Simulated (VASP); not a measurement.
# Settings for Ge₂Sb₂Te₅: equation of state

Ge₂Sb₂Te₅, P-3m1 (no. 164), 9 atoms in the cell. PBEsol; PAW potentials Te, Sb, Ge (PBE set). VASP 6.6.1.

Wanted: equilibrium volume within 0.5 %; bulk modulus within 2.5 %.

What the run is for: choice of potentials; Accuracy asked: standard; Volumes (times the given one): 0.91, 0.94, 0.97, 1, 1.03, 1.06, 1.09.

## Potentials and cutoff

| Potentials and cutoff | Equilibrium volume (Å³/atom) | Bulk modulus (GPa) | Time (s) |
|---|---|---|---|
| Te_GW Sb_d_GW Ge_d_GW, ENCUT 600 | 29.02 | 55.8 | 2080 |
| Te Sb Ge_h, ENCUT 660 | 29.08 | 55.94 | 1692 |
| Te Sb Ge_d, ENCUT 500 | 29.07 | 55.93 | 1296 |
| Te Sb Ge, ENCUT 450 | 29.09 | 56.16 | 680 |

Chosen: Te Sb Ge, ENCUT 450, the fastest of those that stay within the tolerance.

## All choices together

| Input | Equilibrium volume (Å³/atom) | Bulk modulus (GPa) | Time (s) |
|---|---|---|---|
| chosen settings | 29.09 | 56.16 | 680 |
| reference settings throughout | 29.02 | 55.8 | 2080 |

The tolerance is met.

## The input

INCAR:
```
GGA = PS
ISMEAR = 0
SIGMA = 0.03
LWAVE = False
LCHARG = False
ISIF = 2
NSW = 0
ENCUT = 450
PREC = Accurate
LASPH = True
LREAL = False
ALGO = Normal
EDIFF = 1E-7
NELM = 120
GGA_COMPAT = False
EFERMI = MIDGAP
KPAR = 2
```

KPOINTS:
```
k-points
0
Gamma
  6 6 2
```

POSCAR.step1:
```
Ge2Sb2Te5
1.0
    4.1611721842      0.0000000000      0.0000000000
   -2.0805860921      3.6036808211      0.0000000000
    0.0000000000      0.0000000000     16.5720953968
Te Sb Ge
5 2 2
Direct
    0.6666666667      0.3333333333      0.4198920000
    0.3333333333      0.6666666667      0.5801080000
    0.3333333333      0.6666666667      0.2015420000
    0.6666666667      0.3333333333      0.7984580000
    0.0000000000      0.0000000000      0.0000000000
    0.0000000000      0.0000000000      0.3200680000
    0.0000000000      0.0000000000      0.6799320000
    0.6666666667      0.3333333333      0.1028950000
    0.3333333333      0.6666666667      0.8971050000
```

POSCAR.step2:
```
Ge2Sb2Te5
1.0
    4.2064058605      0.0000000000      0.0000000000
   -2.1032029302      3.6428543338      0.0000000000
    0.0000000000      0.0000000000     16.7522409819
Te Sb Ge
5 2 2
Direct
    0.6666666667      0.3333333333      0.4198920000
    0.3333333333      0.6666666667      0.5801080000
    0.3333333333      0.6666666667      0.2015420000
    0.6666666667      0.3333333333      0.7984580000
    0.0000000000      0.0000000000      0.0000000000
    0.0000000000      0.0000000000      0.3200680000
    0.0000000000      0.0000000000      0.6799320000
    0.6666666667      0.3333333333      0.1028950000
    0.3333333333      0.6666666667      0.8971050000
```

POSCAR.step3:
```
Ge2Sb2Te5
1.0
    4.2506870710      0.0000000000      0.0000000000
   -2.1253435355      3.6812029870      0.0000000000
    0.0000000000      0.0000000000     16.9285933203
Te Sb Ge
5 2 2
Direct
    0.6666666667      0.3333333333      0.4198920000
    0.3333333333      0.6666666667      0.5801080000
    0.3333333333      0.6666666667      0.2015420000
    0.6666666667      0.3333333333      0.7984580000
    0.0000000000      0.0000000000      0.0000000000
    0.0000000000      0.0000000000      0.3200680000
    0.0000000000      0.0000000000      0.6799320000
    0.6666666667      0.3333333333      0.1028950000
    0.3333333333      0.6666666667      0.8971050000
```

POSCAR.step4:
```
Ge2Sb2Te5
1.0
    4.2940644248      0.0000000000      0.0000000000
   -2.1470322124      3.7187688774      0.0000000000
    0.0000000000      0.0000000000     17.1013460000
Te Sb Ge
5 2 2
Direct
    0.6666666667      0.3333333333      0.4198920000
    0.3333333333      0.6666666667      0.5801080000
    0.3333333333      0.6666666667      0.2015420000
    0.6666666667      0.3333333333      0.7984580000
    0.0000000000      0.0000000000      0.0000000000
    0.0000000000      0.0000000000      0.3200680000
    0.0000000000      0.0000000000      0.6799320000
    0.6666666667      0.3333333333      0.1028950000
    0.3333333333      0.6666666667      0.8971050000
```

POSCAR.step5:
```
Ge2Sb2Te5
1.0
    4.3365826793      0.0000000000      0.0000000000
   -2.1682913397      3.7555907659      0.0000000000
    0.0000000000      0.0000000000     17.2706772699
Te Sb Ge
5 2 2
Direct
    0.6666666667      0.3333333333      0.4198920000
    0.3333333333      0.6666666667      0.5801080000
    0.3333333333      0.6666666667      0.2015420000
    0.6666666667      0.3333333333      0.7984580000
    0.0000000000      0.0000000000      0.0000000000
    0.0000000000      0.0000000000      0.3200680000
    0.0000000000      0.0000000000      0.6799320000
    0.6666666667      0.3333333333      0.1028950000
    0.3333333333      0.6666666667      0.8971050000
```

POSCAR.step6:
```
Ge2Sb2Te5
1.0
    4.3782831478      0.0000000000      0.0000000000
   -2.1891415739      3.7917044310      0.0000000000
    0.0000000000      0.0000000000     17.4367516623
Te Sb Ge
5 2 2
Direct
    0.6666666667      0.3333333333      0.4198920000
    0.3333333333      0.6666666667      0.5801080000
    0.3333333333      0.6666666667      0.2015420000
    0.6666666667      0.3333333333      0.7984580000
    0.0000000000      0.0000000000      0.0000000000
    0.0000000000      0.0000000000      0.3200680000
    0.0000000000      0.0000000000      0.6799320000
    0.6666666667      0.3333333333      0.1028950000
    0.3333333333      0.6666666667      0.8971050000
```

POSCAR.step7:
```
Ge2Sb2Te5
1.0
    4.4192040538      0.0000000000      0.0000000000
   -2.2096020269      3.8271429751      0.0000000000
    0.0000000000      0.0000000000     17.5997214041
Te Sb Ge
5 2 2
Direct
    0.6666666667      0.3333333333      0.4198920000
    0.3333333333      0.6666666667      0.5801080000
    0.3333333333      0.6666666667      0.2015420000
    0.6666666667      0.3333333333      0.7984580000
    0.0000000000      0.0000000000      0.0000000000
    0.0000000000      0.0000000000      0.3200680000
    0.0000000000      0.0000000000      0.6799320000
    0.6666666667      0.3333333333      0.1028950000
    0.3333333333      0.6666666667      0.8971050000
```

Commands (each step's output is kept before the next begins):
```
cat potpaw_PBE.64/Te/POTCAR potpaw_PBE.64/Sb/POTCAR potpaw_PBE.64/Ge/POTCAR > POTCAR
cp POSCAR.step1 POSCAR
mpirun -np 2 vasp_std > vasp.out
cp POSCAR.step2 POSCAR
mpirun -np 2 vasp_std > vasp.out
cp POSCAR.step3 POSCAR
mpirun -np 2 vasp_std > vasp.out
cp POSCAR.step4 POSCAR
mpirun -np 2 vasp_std > vasp.out
cp POSCAR.step5 POSCAR
mpirun -np 2 vasp_std > vasp.out
cp POSCAR.step6 POSCAR
mpirun -np 2 vasp_std > vasp.out
cp POSCAR.step7 POSCAR
mpirun -np 2 vasp_std > vasp.out
```

Limits: Total energies under different potentials can't be compared; the cell and the gap can; every volume keeps the cell's shape and the atoms' fractional positions, so the modulus is that of a clamped cell, stiffer than the relaxed one, above all in layered crystals; the layers (or molecules) are held by dispersion, which PBEsol lacks or has only in part, so their distance isn't the crystal's.

The chosen input took VASP 6.6.1 680 s on 2 cores (Intel Xeon Platinum 8259CL @ 2.50GHz (Skylake/Cascade Lake)), a shared host.
